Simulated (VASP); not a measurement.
# BN: binding between layers, by functional

BN, P6_3/mmc (no. 194), 4 atoms in the cell.

| Functional | Binding energy, rigid layers (meV/Å²) | Best gap between layers (Å) | Time (s) |
|---|---|---|---|
| vdW-DF-cx | 24 | 3.2 | 561 |
| PBE+rVV10L | 15 | 3.4 | 566 |

## Input of the first row

INCAR:
```
SYSTEM = BN
PREC     = Accurate       ! precision mode
ENCUT    = 520            ! plane-wave cutoff, eV
EDIFF    = 1E-6           ! SCF threshold, eV
ISMEAR   = 0              ! smearing method
SIGMA    = 0.02           ! smearing width, eV
LREAL    = .FALSE.        ! projectors in reciprocal space
LASPH    = .TRUE.         ! aspherical terms in the spheres
GGA_COMPAT= .FALSE.      
ALGO     = Normal         ! electronic algorithm
NELM     = 150            ! most SCF steps
ISIF     = 2              ! what is computed and relaxed
LWAVE    = .FALSE.        ! write WAVECAR
LCHARG   = .FALSE.        ! write CHGCAR
GGA      = CX             ! functional
LUSE_VDW = .TRUE.       
AGGAC    = 0.0          
KPAR     = 4             
```

KPOINTS.step1:
```
k-points
0
Gamma
  8 8 4
```

KPOINTS.step4:
```
k-points
0
Gamma
  8 8 3
```

KPOINTS.step10:
```
k-points
0
Gamma
  8 8 2
```

KPOINTS.step11:
```
k-points
0
Gamma
  8 8 1
```

POSCAR.step1:
```
BN
1.0
    2.4982400000      0.0000000000      0.0000000000
   -1.2491200000      2.1635393048      0.0000000000
    0.0000000000      0.0000000000      5.7357000000
N B
2 2
Direct
    0.6666666670      0.3333333330      0.2892279930
    0.3333333330      0.6666666670      0.7892279930
    0.6666666670      0.3333333330      0.7892279930
    0.3333333330      0.6666666670      0.2892279930
```

POSCAR.step2:
```
BN
1.0
    2.4982400000      0.0000000000      0.0000000000
   -1.2491200000      2.1635393048      0.0000000000
    0.0000000000      0.0000000000      6.0357000000
N B
2 2
Direct
    0.6666666670      0.3333333330      0.2748521300
    0.3333333330      0.6666666670      0.7748521300
    0.6666666670      0.3333333330      0.7748521300
    0.3333333330      0.6666666670      0.2748521300
```

POSCAR.step3:
```
BN
1.0
    2.4982400000      0.0000000000      0.0000000000
   -1.2491200000      2.1635393048      0.0000000000
    0.0000000000      0.0000000000      6.3357000000
N B
2 2
Direct
    0.6666666670      0.3333333330      0.2618376820
    0.3333333330      0.6666666670      0.7618376820
    0.6666666670      0.3333333330      0.7618376820
    0.3333333330      0.6666666670      0.2618376820
```

POSCAR.step4:
```
BN
1.0
    2.4982400000      0.0000000000      0.0000000000
   -1.2491200000      2.1635393048      0.0000000000
    0.0000000000      0.0000000000      6.6357000000
N B
2 2
Direct
    0.6666666670      0.3333333330      0.2500000000
    0.3333333330      0.6666666670      0.7500000000
    0.6666666670      0.3333333330      0.7500000000
    0.3333333330      0.6666666670      0.2500000000
```

POSCAR.step5:
```
BN
1.0
    2.4982400000      0.0000000000      0.0000000000
   -1.2491200000      2.1635393048      0.0000000000
    0.0000000000      0.0000000000      6.9357000000
N B
2 2
Direct
    0.6666666670      0.3333333330      0.2391863830
    0.3333333330      0.6666666670      0.7391863830
    0.6666666670      0.3333333330      0.7391863830
    0.3333333330      0.6666666670      0.2391863830
```

POSCAR.step6:
```
BN
1.0
    2.4982400000      0.0000000000      0.0000000000
   -1.2491200000      2.1635393048      0.0000000000
    0.0000000000      0.0000000000      7.2357000000
N B
2 2
Direct
    0.6666666670      0.3333333330      0.2292694560
    0.3333333330      0.6666666670      0.7292694560
    0.6666666670      0.3333333330      0.7292694560
    0.3333333330      0.6666666670      0.2292694560
```

POSCAR.step7:
```
BN
1.0
    2.4982400000      0.0000000000      0.0000000000
   -1.2491200000      2.1635393048      0.0000000000
    0.0000000000      0.0000000000      7.6357000000
N B
2 2
Direct
    0.6666666670      0.3333333330      0.2172590590
    0.3333333330      0.6666666670      0.7172590590
    0.6666666670      0.3333333330      0.7172590590
    0.3333333330      0.6666666670      0.2172590590
```

POSCAR.step8:
```
BN
1.0
    2.4982400000      0.0000000000      0.0000000000
   -1.2491200000      2.1635393048      0.0000000000
    0.0000000000      0.0000000000      8.2357000000
N B
2 2
Direct
    0.6666666670      0.3333333330      0.2014309650
    0.3333333330      0.6666666670      0.7014309650
    0.6666666670      0.3333333330      0.7014309650
    0.3333333330      0.6666666670      0.2014309650
```

POSCAR.step9:
```
BN
1.0
    2.4982400000      0.0000000000      0.0000000000
   -1.2491200000      2.1635393048      0.0000000000
    0.0000000000      0.0000000000      9.0357000000
N B
2 2
Direct
    0.6666666670      0.3333333330      0.1835967330
    0.3333333330      0.6666666670      0.6835967330
    0.6666666670      0.3333333330      0.6835967330
    0.3333333330      0.6666666670      0.1835967330
```

POSCAR.step10:
```
BN
1.0
    2.4982400000      0.0000000000      0.0000000000
   -1.2491200000      2.1635393048      0.0000000000
    0.0000000000      0.0000000000     12.6357000000
N B
2 2
Direct
    0.6666666670      0.3333333330      0.1312887300
    0.3333333330      0.6666666670      0.6312887300
    0.6666666670      0.3333333330      0.6312887300
    0.3333333330      0.6666666670      0.1312887300
```

POSCAR.step11:
```
BN
1.0
    2.4982400000      0.0000000000      0.0000000000
   -1.2491200000      2.1635393048      0.0000000000
    0.0000000000      0.0000000000     22.6357000000
N B
2 2
Direct
    0.6666666670      0.3333333330      0.0732879920
    0.3333333330      0.6666666670      0.5732879920
    0.6666666670      0.3333333330      0.5732879920
    0.3333333330      0.6666666670      0.0732879920
```

Commands (each step's output is kept before the next begins):
```
cat potpaw_PBE.64/N/POTCAR potpaw_PBE.64/B/POTCAR > POTCAR
cp KPOINTS.step1 KPOINTS
cp POSCAR.step1 POSCAR
mpirun -np 4 vasp_std > vasp.out
rm WAVECAR CHG
cp POSCAR.step2 POSCAR
mpirun -np 4 vasp_std > vasp.out
rm WAVECAR CHG
cp POSCAR.step3 POSCAR
mpirun -np 4 vasp_std > vasp.out
rm WAVECAR CHG
cp KPOINTS.step4 KPOINTS
cp POSCAR.step4 POSCAR
mpirun -np 4 vasp_std > vasp.out
rm WAVECAR CHG
cp POSCAR.step5 POSCAR
mpirun -np 4 vasp_std > vasp.out
rm WAVECAR CHG
cp POSCAR.step6 POSCAR
mpirun -np 4 vasp_std > vasp.out
rm WAVECAR CHG
cp POSCAR.step7 POSCAR
mpirun -np 4 vasp_std > vasp.out
rm WAVECAR CHG
cp POSCAR.step8 POSCAR
mpirun -np 4 vasp_std > vasp.out
rm WAVECAR CHG
cp POSCAR.step9 POSCAR
mpirun -np 4 vasp_std > vasp.out
rm WAVECAR CHG
cp KPOINTS.step10 KPOINTS
cp POSCAR.step10 POSCAR
mpirun -np 4 vasp_std > vasp.out
rm WAVECAR CHG
cp KPOINTS.step11 KPOINTS
cp POSCAR.step11 POSCAR
mpirun -np 4 vasp_std > vasp.out
```

Changes of the last row against the first:
```
(all steps)
- GGA = CX
- AGGAC = 0.0
+ GGA = PE
+ IVDW_NL = 2
+ BPARAM = 10
+ CPARAM = 0.0093
```

VASP 6.6.1 took 561 s on 4 cores (Intel Xeon Platinum 8259CL @ 2.50GHz (Skylake/Cascade Lake)), a shared host.
